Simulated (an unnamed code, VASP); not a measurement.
# Cu2O (Cuprite) in two plane-wave programs

One calculation is typed for both programs; each brings its own data sets and cutoff. How far apart do they land? The cell is taken from a series of VASP runs on this material, whose earlier steps may have relaxed, scaled or displaced it; both programs get it as it stands.

Calculated with the unnamed code; plane waves, with VASP 6.6.1 beside it; band structure at r2SCAN and single point at r2SCAN.

## 1. Starting point

The structure is cubic, space group Pn-3m (No. 224). The conventional cell has a = 4.260 Å, b = 4.260 Å, c = 4.260 Å, α = 90.00°, β = 90.00°, γ = 90.00°. Cu has 2 O at 1.84 Å nearest. O has 4 Cu at 1.84 Å nearest. Farther neighbours and most contacts between anions are not listed.

Coordinates:

```cif
data_structure
_symmetry_space_group_name_H-M 'Pn-3m:1'
_symmetry_Int_Tables_number 224
_cell_length_a 4.2600
_cell_length_b 4.2600
_cell_length_c 4.2600
_cell_angle_alpha 90.000
_cell_angle_beta 90.000
_cell_angle_gamma 90.000
_cell_volume 77.31
loop_
_atom_site_label
_atom_site_type_symbol
_atom_site_symmetry_multiplicity
_atom_site_Wyckoff_symbol
_atom_site_fract_x
_atom_site_fract_y
_atom_site_fract_z
_atom_site_occupancy
Cu1 Cu 4 b 0.25000 0.25000 0.25000 1
O1 O 2 a 0.00000 0.00000 0.00000 1
```

## 2. VASP: band structure, r2SCAN

The same path points are solved in both programs, so levels can be compared one by one.

Lines of VASP's logs that name or quote its potential files are left out.

File INCAR:

```
SYSTEM = Cu2O
PREC = Accurate
ENCUT = 520
EDIFF = 1E-06
NELM = 100
ISMEAR = 0
SIGMA = 0.05
LREAL = .FALSE.
ALGO = Normal
METAGGA = R2SCAN
LASPH = .TRUE.
NBANDS = 44
LORBIT = 11
LWAVE = .FALSE.
LCHARG = .FALSE.
KPAR = 4
```

File POSCAR:

```
Cu2O
1.0
    4.2600000000      0.0000000000      0.0000000000
    0.0000000000      4.2600000000      0.0000000000
    0.0000000000      0.0000000000      4.2600000000
Cu O
4 2
Direct
    0.2500000000      0.2500000000      0.2500000000
    0.2500000000      0.7500000000      0.7500000000
    0.7500000000      0.7500000000      0.2500000000
    0.7500000000      0.2500000000      0.7500000000
    0.0000000000      0.0000000000      0.0000000000
    0.5000000000      0.5000000000      0.5000000000
```

File KPOINTS:

```
Automatic mesh
0
Gamma
5 5 5
0 0 0
```

File KPOINTS_OPT:

```
Line mode
16
Line-mode
Reciprocal
  0.00000000   0.00000000   0.00000000 GAMMA
  0.00000000   0.50000000   0.00000000 X

  0.00000000   0.50000000   0.00000000 X
  0.50000000   0.50000000   0.00000000 M

  0.50000000   0.50000000   0.00000000 M
  0.00000000   0.00000000   0.00000000 GAMMA

  0.00000000   0.00000000   0.00000000 GAMMA
  0.50000000   0.50000000   0.50000000 R

  0.50000000   0.50000000   0.50000000 R
  0.00000000   0.50000000   0.00000000 X

  0.50000000   0.50000000   0.00000000 M
  0.50000000   0.50000000   0.50000000 R
```

Potentials, in the order of the species: Cu and O (PBE family, release 64).

Run with:

```console
$ mpirun -np 4 vasp_std
```

Numbers of over 12 decimals in the logs are rounded to 6 here.

The program printed:

```text
[banner, memory and clock lines left out]
running    4 mpi-ranks, on    1 nodes
 distrk:  each k-point on    1 cores,    4 groups
 distr:  one band on    1 cores,    1 groups

 POSCAR found type information on POSCAR CuO
 POSCAR found :  2 types and       6 ions
|                                                                             |
|               ----> ADVICE to this user running VASP <----                  |
|                                                                             |
|     You enforced a specific xc type in the INCAR file but a different       |
|     [... a line on the potential file left out ...]
|     I HOPE YOU KNOW WHAT YOU ARE DOING!                                     |
|                                                                             |

 LDA part: xc-table for (None), standard interpolation
 POSCAR, INCAR and KPOINTS ok, starting setup
 FFT: planning ... GRIDC
 FFT: planning ... GRID_SOFT
 FFT: planning ... GRID
 WAVECAR not read
 entering main loop
       N       E                     dE             d eps       ncg     rms          rms(c)
DAV:   1     0.540250355614E+03    0.54025E+03   -0.24347E+04   900   0.205E+03
DAV:   2     0.310298351134E+02   -0.50922E+03   -0.46758E+03   880   0.430E+02
DAV:   3    -0.694391031399E+02   -0.10047E+03   -0.93549E+02   908   0.198E+02
DAV:   4    -0.757050026323E+02   -0.62659E+01   -0.61603E+01  1188   0.591E+01
DAV:   5    -0.758011206513E+02   -0.96118E-01   -0.96034E-01  1100   0.778E+00    0.183E+01
DAV:   6    -0.623715052479E+02    0.13430E+02   -0.52058E+01  1112   0.133E+02    0.138E+01
DAV:   7    -0.580542257362E+02    0.43173E+01   -0.13628E+01  1140   0.767E+01    0.307E+00
DAV:   8    -0.582048344915E+02   -0.15061E+00   -0.85148E-01  1284   0.988E+00    0.154E+00
DAV:   9    -0.582403641708E+02   -0.35530E-01   -0.22997E-01  1144   0.504E+00    0.129E+00
DAV:  10    -0.582064440451E+02    0.33920E-01   -0.12428E-01  1064   0.561E+00    0.259E-01
DAV:  11    -0.582070223757E+02   -0.57833E-03   -0.59342E-03  1172   0.856E-01    0.134E-01
DAV:  12    -0.582066935648E+02    0.32881E-03   -0.17007E-03  1244   0.549E-01    0.461E-02
DAV:  13    -0.582066901357E+02    0.34291E-05   -0.18888E-04  1264   0.112E-01    0.236E-02
DAV:  14    -0.582066783089E+02    0.11827E-04   -0.48761E-05  1228   0.978E-02    0.232E-03
DAV:  15    -0.582066773704E+02    0.93846E-06   -0.15876E-06   744   0.113E-02
   1 F= -.58206677E+02 E0= -.58206677E+02  d E =-.135441E-10
 Start KPOINTS_OPT (optional k-point list driver)
k-point batch [1-10\96]
       N       E                     dE             ncg
DAV:   1     0.604358927672E+04    0.26166E+04      892
DAV:   2     0.115945497228E+04   -0.48841E+04      880
DAV:   3     0.221243011761E+03   -0.93821E+03      964
DAV:   4     0.161499439507E+03   -0.59744E+02     1228
DAV:   5     0.160883557511E+03   -0.61588E+00     1080
DAV:   6     0.160870175305E+03   -0.13382E-01     1164
DAV:   7     0.160869720071E+03   -0.45523E-03     1156
DAV:   8     0.160869698762E+03   -0.21309E-04      992
DAV:   9     0.160869697762E+03   -0.10002E-05      820
DAV:  10     0.160869697661E+03   -0.10037E-06      572
[...]
k-point batch [91-96\96]
       N       E                     dE             ncg
DAV:   1     0.110120745393E+05   -0.87213E+04      528
DAV:   2     0.811074276342E+04   -0.29013E+04      528
DAV:   3     0.758383464098E+04   -0.52691E+03      560
DAV:   4     0.755580140523E+04   -0.28033E+02      704
DAV:   5     0.755540201505E+04   -0.39939E+00      648
DAV:   6     0.755539148409E+04   -0.10531E-01      660
DAV:   7     0.755539110263E+04   -0.38146E-03      688
DAV:   8     0.755539108871E+04   -0.13920E-04      568
DAV:   9     0.755539108781E+04   -0.90101E-06      496
```

OUTCAR, selected parts (step 2):

```text
ion  position               nearest neighbor table
   1  0.250  0.250  0.250-   5 1.84   6 1.84
   2  0.250  0.750  0.750-   5 1.84   6 1.84
   3  0.750  0.750  0.250-   5 1.84   6 1.84
   4  0.750  0.250  0.750-   5 1.84   6 1.84
   5  0.000  0.000  0.000-   1 1.84   2 1.84   3 1.84   4 1.84
   6  0.500  0.500  0.500-   1 1.84   2 1.84   3 1.84   4 1.84

  LATTYP: Found a simple cubic cell.
 ALAT       =     4.2600000000

 Subroutine GETGRP returns: Found 48 space group operations
 (whereof 24 operations were pure point group operations)

The static configuration has the point symmetry T_d .
 The point group associated with its full space group is O_h .

 Found     10 irreducible k-points:

   k-points           NKPTS =     10   k-points in BZ     NKDIM =     10   number of bands    NBANDS=     44

   dimension x,y,z NGX =    32 NGY =   32 NGZ =   32
   dimension x,y,z NGXF=    64 NGYF=   64 NGZF=   64

   ENCUT  =  520.0 eV  38.22 Ry    6.18 a.u.   7.92  7.92  7.92*2*pi/ulx,y,z

   NELECT =      56.0000    total number of electrons

 k-points in reciprocal lattice and weights: Automatic mesh
   0.00000000  0.00000000  0.00000000       0.008
   0.20000000  0.00000000  0.00000000       0.048
   0.40000000  0.00000000  0.00000000       0.048
   0.20000000  0.20000000  0.00000000       0.096
   0.40000000  0.20000000  0.00000000       0.192
   0.40000000  0.40000000  0.00000000       0.096
   0.20000000  0.20000000  0.20000000       0.064
   0.40000000  0.20000000  0.20000000       0.192
   0.40000000  0.40000000  0.20000000       0.192
   0.40000000  0.40000000  0.40000000       0.064

 average (electrostatic) potential at core
       1 -71.5934       2 -71.5934       3 -71.5934       4 -71.5934       5 -75.6713
       6 -75.6713

 E-fermi :   4.8057

 k-point     1 :       0.0000    0.0000    0.0000
  band No.  band energies     occupation
    ...
     24       2.9434      2.00000
     25       2.9434      2.00000
     26       4.5951      2.00000
     27       4.5951      2.00000
     28       4.5951      2.00000
     29       5.3602      0.00000
     30       6.1043      0.00000
     31       6.1043      0.00000
     32      13.0576      0.00000
     33      13.0576      0.00000
    ...

 k-point     2 :       0.2000    0.0000    0.0000
  band No.  band energies     occupation
    ...
     24       2.9145      2.00000
     25       2.9145      2.00000
     26       3.5479      2.00000
     27       4.4999      2.00000
     28       4.4999      2.00000
     29       5.7113      0.00000
     30       6.7084      0.00000
     31       7.1927      0.00000
     32      12.4822      0.00000
     33      12.5731      0.00000
    ...

 k-point     3 :       0.4000    0.0000    0.0000
  band No.  band energies     occupation
    ...
     24       2.8340      2.00000
     25       3.2309      2.00000
     26       3.2309      2.00000
     27       4.2745      2.00000
     28       4.2746      2.00000
     29       6.6131      0.00000
     30       7.5115      0.00000
     31       8.1807      0.00000
     32      10.1931      0.00000
     33      12.5465      0.00000
    ...

  Total        0.0040824      0.0040824      0.0040824      0.0000000      0.0000000     -0.0000000
  in kB        0.0846050      0.0846050      0.0846050      0.0000000      0.0000000     -0.0000000
  external PRESSURE =       0.0846050 kB  Pullay stress =       0.0000000 kB

  energy-cutoff  :      520.00
  volume of cell :       77.31
      direct lattice vectors                 reciprocal lattice vectors
     4.260000000  0.000000000  0.000000000     0.234741784  0.000000000  0.000000000
     0.000000000  4.260000000  0.000000000     0.000000000  0.234741784  0.000000000
     0.000000000  0.000000000  4.260000000     0.000000000  0.000000000  0.234741784

 POSITION                                       TOTAL-FORCE (eV/Angst)
 -----------------------------------------------------------------------------------
      1.06500      1.06500      1.06500        -0.000000     -0.000000      0.000000
      1.06500      3.19500      3.19500         0.000000      0.000000      0.000000
      3.19500      3.19500      1.06500        -0.000000      0.000000     -0.000000
      3.19500      1.06500      3.19500         0.000000     -0.000000     -0.000000
      0.00000      0.00000      0.00000        -0.000000      0.000000     -0.000000
      2.13000      2.13000      2.13000        -0.000000      0.000000     -0.000000
 -----------------------------------------------------------------------------------
    total drift:                               -0.000000      0.000000      0.000000

  FREE ENERGIE OF THE ION-ELECTRON SYSTEM (eV)
  ---------------------------------------------------
  free  energy   TOTEN  =       -58.2066773704 eV

  energy  without entropy=      -58.2066773704  energy(sigma->0) =      -58.20667737

 total charge
# of ion       s       p       d       tot
------------------------------------------
    1        0.433   0.335   9.248  10.017
    2        0.433   0.335   9.248  10.017
    3        0.433   0.335   9.248  10.017
    4        0.433   0.335   9.248  10.017
    5        1.551   3.511   0.000   5.062
    6        1.551   3.511   0.000   5.062
--------------------------------------------------
tot          4.835   8.363  36.994  50.191

[... 3 further parts left out ...]
```

This run has no spin polarisation, so a moment on Cu, if there is one, isn't seen.

## 3. The unnamed code: band structure, r2SCAN

The unnamed code runs on its default PAW (the set named soft_2) files.

The same cell, functional, mesh and smearing now go to the unnamed code, which takes its cutoff from its data sets.

File input.yaml:

```yaml
crystal:
  lattice:
    - [4.26, 0.0, 0.0]
    - [0.0, 4.26, 0.0]
    - [0.0, 0.0, 4.26]
  atoms:
    - { symbol: Cu, position: [0.25, 0.25, 0.25] }
    - { symbol: Cu, position: [0.25, 0.75, 0.75] }
    - { symbol: Cu, position: [0.75, 0.75, 0.25] }
    - { symbol: Cu, position: [0.75, 0.25, 0.75] }
    - { symbol: O, position: [0.0, 0.0, 0.0] }
    - { symbol: O, position: [0.5, 0.5, 0.5] }
hamiltonian:
  xc: r2scan
  pseudopotentials: { kind: paw }
kpoints:
  mp_grid: { grid: [5, 5, 5] }
  band_path:
    path:
      - [0.0, 0.0, 0.0]
      - [0.0, 0.1, 0.0]
      - [0.0, 0.2, 0.0]
      - [0.0, 0.3, 0.0]
      - [0.0, 0.43333, 0.0]
      - [0.0, 0.5, 0.0]
      - [0.1, 0.5, 0.0]
      - [0.2, 0.5, 0.0]
      - [0.33333, 0.5, 0.0]
      - [0.43333, 0.5, 0.0]
      - [0.5, 0.5, 0.0]
      - [0.36667, 0.36667, 0.0]
      - [0.26667, 0.26667, 0.0]
      - [0.16667, 0.16667, 0.0]
      - [0.06667, 0.06667, 0.0]
      - [0.03333, 0.03333, 0.03333]
      - [0.13333, 0.13333, 0.13333]
      - [0.23333, 0.23333, 0.23333]
      - [0.33333, 0.33333, 0.33333]
      - [0.46667, 0.46667, 0.46667]
      - [0.46667, 0.5, 0.46667]
      - [0.36667, 0.5, 0.36667]
      - [0.23333, 0.5, 0.23333]
      - [0.13333, 0.5, 0.13333]
      - [0.03333, 0.5, 0.03333]
      - [0.5, 0.5, 0.03333]
      - [0.5, 0.5, 0.16667]
      - [0.5, 0.5, 0.26667]
      - [0.5, 0.5, 0.36667]
      - [0.5, 0.5, 0.5]
    npoints: 1
scf:
  occupations: { method: gaussian, width: 0.05 }
  n_extra_bands: 9
output:
  forces: true
  stress: true
  eigenvalues: true
```

Run with:

```console
$ dft run input.yaml --threads 4 --pin off --max-ram 9216MiB --backend cpu --events-out ev --progress --plain --runs-dir out
```

The program printed:

```text
scf.n_extra_bands = 9 over 44 filled bands (N_el = 88.0): the run solves 53 bands
Engine: dft, aarch64-unknown-linux-gnu
Pseudopotentials: kind: paw
Pseudopotential: Cu, paw, valence charge 19, recommended cutoff 500 eV (meta_gga), Cu.paw
Pseudopotential: O, paw, valence charge 6, recommended cutoff 500 eV (meta_gga), O.paw
Functional definition: r2SCAN
  parameter k0 = 0.174
  parameter k1 = 0.065
  parameter a1 = 4.9479
  exchange = r2scan_x(k0 = k0, k1 = k1, a1 = a1)
  correlation = r2scan_c
Crystal: 6 atoms, lattice volume = 77.309 Å³
Basis set: ecut = 500 eV, 1935 PW (Γ), exchange–correlation on 128×128×128 points (64 copies of the dense FFT grid, shifted against one another)
Bands: 53, of which v1, the nominal top of the filled ones, is band 44 counted from 1 (43 counted from 0)
Symmetry: 48 space group operations
Space group: Pn-3m (ITA 224), of the structure as read, at distance tolerance 4.3e-5 Å
k-points: 10 of 125
Non-local potential: Cu, projectors of the file, l = 0: 3, l = 1: 2, l = 2: 3, l = 3: 1
Non-local potential: O, projectors of the file, l = 0: 2, l = 1: 2, l = 2: 1
PAW form: soft (Blöchl's): semilocal exchange-correlation on the pseudo side does not see the compensation charge
PAW frozen core: Cu, regenerated for the run's functional (the file was generated under x = pbe(κ = 0.804, μ = 0.219515), c = pbe(β = 0.066725))
PAW frozen core: O, regenerated for the run's functional (the file was generated under x = pbe(κ = 0.804, μ = 0.219515), c = pbe(β = 0.066725))
PAW one-centre angular grid: Cu, 590 points (default); XC on 160 Gauss nodes
PAW one-centre angular grid: O, 302 points (default); XC on 160 Gauss nodes
Initial density: superposition of atomic densities (neutral atoms: chi_scale 0, normalization atom), corrected by the library's trained network
Initial wavefunctions: pseudopotential atomic-orbital guess
Functional: x = r2scan, c = r2scan; τ floored in thin density (d = 2e-4 eV/Å³)
SCF iter   1: F=—  HF=-27659.897877 eV  |F-HF|=—  |Δ(HF+E_count)|=         —  Δρ=3.50e-2  dr2=5.62e-1  dr2_τ=1.16e-1  ethr=1.77e-3  ⟨swp⟩=5.8  Hψ=1919  notcnv=0  defer=2
preconditioner: auto → Resta (q_TF=auto, 2.788 Å⁻¹)  ε∞=9.6  [insulator: Δε(μ)=0.755 eV  Ē_g=10.776 eV  σ=0.050 eV  W_gap=1.00  n_scr=26 (ndim 8)  ℏωp=31.6 eV  f_vac=0.022  D(μ)=0.00/eV (n_scr^D=0)  ε∞_Penn≈9.6]
SCF iter   2: F=—  HF=-27659.893845 eV  |F-HF|=—  |Δ(HF+E_count)|=   4.03e-3  Δρ=1.79e-2  dr2=1.22e-1  dr2_τ=5.98e-3  ethr=6.39e-4  ⟨swp⟩=2.6  Hψ=876  notcnv=0  defer=34
SCF iter   3: F=—  HF=-27659.842071 eV  |F-HF|=—  |Δ(HF+E_count)|=   5.18e-2  Δρ=7.64e-3  dr2=3.29e-2  dr2_τ=6.65e-4  ethr=1.38e-4  ⟨swp⟩=2.5  Hψ=898  notcnv=0  defer=34
SCF iter   4: F=—  HF=-27659.835470 eV  |F-HF|=—  |Δ(HF+E_count)|=   6.60e-3  Δρ=1.39e-3  dr2=1.40e-3  dr2_τ=6.71e-5  ethr=3.74e-5  ⟨swp⟩=1.0  Hψ=610  notcnv=0  defer=34
SCF iter   5: F=—  HF=-27659.835976 eV  |F-HF|=—  |Δ(HF+E_count)|=   5.06e-4  Δρ=9.49e-4  dr2=2.68e-4  dr2_τ=2.14e-5  ethr=1.59e-6  ⟨swp⟩=2.0  Hψ=746  notcnv=0  defer=34
SCF iter   6: F=—  HF=-27659.836109 eV  |F-HF|=—  |Δ(HF+E_count)|=   1.33e-4  Δρ=1.52e-4  dr2=1.59e-5  dr2_τ=6.82e-7  ethr=3.05e-7  ⟨swp⟩=2.0  Hψ=696  notcnv=0  defer=34
SCF iter   7: F=—  HF=-27659.836132 eV  |F-HF|=—  |Δ(HF+E_count)|=   2.25e-5  Δρ=4.33e-5  dr2=1.25e-6  dr2_τ=5.03e-8  ethr=1.81e-8  ⟨swp⟩=2.0  Hψ=734  notcnv=0  defer=34
SCF iter   8: F=-27659.836132 eV  HF=-27659.836132 eV  |F-HF|=3.21e-8  |Δ(HF+E_count)|=   1.82e-7  Δρ=8.42e-6  dr2=7.07e-8  dr2_τ=2.70e-9  ethr=1.14e-10  ⟨swp⟩=7.7  Hψ=2352  notcnv=0
SCF 1 converged in 8 iterations: F = -27659.836132 eV  dr2 = 7.07e-8
  greatest PAW one-centre occupation: 1.000 electrons in one spin orbital (limit 2), on the Cu atom at site 3 (counted from 0), in its partial waves of l = 0
NSCF: frozen V_eff on 30 k-points
SCF converged after 8 iterations
Free energy (F): -27659.836132 eV
Harris-Foulkes:  -27659.836132 eV  (|F-HF|=3.21e-8)
Internal energy: -27659.836132 eV  (E = F + TS)
E sigma→0 (E₀):  -27659.836132 eV
Fermi energy:    11.191155 eV
--- Per-component energies (eV) ---
  E_band       = -1941.453070
  E_kinetic    = 1546.336047
  E_local      = -19791.850405  (includes V_loc(G=0)·N_el)
  E_nonlocal   = 1699.643559
  E_hartree    = 8660.697462
  E_xc         = -474.188552
  E_vxc        = -696.981324  (∫ρ·V_xc dr)
  E_paw        = -7048.949440  (= ΣΔE_a)
  E_vpaw       = -2067.611523  (= ΣTr[D̂ρ^β])
  E_aug_tail   = 0.002662  (compensation charges beyond the density's cutoff)
  E_vtau       = 47.641132  (kinetic-family band-sum trace: ∫τ·v_τ [+ j·A + Jᵃ·Aᵃ] dr)
  E_ewald      = -12250.259150
  E_core_change = -1.268314  (= ΣΔE_core)
  E_smearing   = -0.000000  (= −TS)
  E_closure    = 0.000000  (closes the sum)
  Σ components = -27659.836132   (vs F -27659.836132, Δ=0.00e0)
--- Forces (eV/Å), atoms counted from 1 ---
  atom   1  Cu     0.00000000    -0.00000000    -0.00000000
  atom   2  Cu     0.00000000    -0.00000000     0.00000000
  atom   3  Cu     0.00000000    -0.00000000    -0.00000000
  atom   4  Cu     0.00000000    -0.00000000    -0.00000000
  atom   5  O      0.00000000     0.00000000     0.00000000
  atom   6  O      0.00000000     0.00000000     0.00000000
  max |Σ_I F_I| component: 2.31e-18 eV/Å
--- Stress (GPa, compression-positive) ---
       -1.210210       0.000000       0.000000
        0.000000      -1.210210       0.000000
        0.000000       0.000000      -1.210210
  P = ⅓ Tr σ = -1.2102 GPa (-12.102 kbar)
--- Band table (eV; the first three rows and the last of 10) ---
  k-point 0: bands = [... 40 lower, 9.1611, 10.8039, 10.8039, 10.8039, 11.5749, 12.2846, 12.2846, 19.2343, ... 5 higher]
  k-point 1: bands = [... 40 lower, 9.1289, 9.7473, 10.7091, 10.7091, 11.9212, 12.8913, 13.3823, 18.6571, ... 5 higher]
  k-point 2: bands = [... 40 lower, 9.4323, 9.4323, 10.4864, 10.4864, 12.8140, 13.7057, 14.3655, 16.3771, ... 5 higher]
  k-point 9: bands = [... 40 lower, 9.8752, 9.9591, 10.1158, 10.1158, 13.5208, 13.7849, 13.7849, 15.4903, ... 5 higher]
```

The job ended after 2.9 s (4 threads of Arm Neoverse V2, shared host; peak memory 0.51 GiB; 10 s of CPU time).

In the SCF lines HF is the Harris–Foulkes energy and dr2 the Hartree energy of the density residual, in eV; the loop may stop once dr2 is under the threshold and the program's other checks hold. Hψ counts applications of the Hamiltonian.

(Part 1 of 2 ends here.)

[Lines on the potential files, build, host, timing and source positions are cut from VASP's logs without a mark.]

[Logs are printed without paths, hosts, clocks, repeated set-up lines and the standing remarks that a program may print on its own settings, such as how far it seeks lower states.]

[Hosts, paths, dates, database ids (printed as entryN), source tags and the programs' standing remarks are cut or masked in the printed files.]
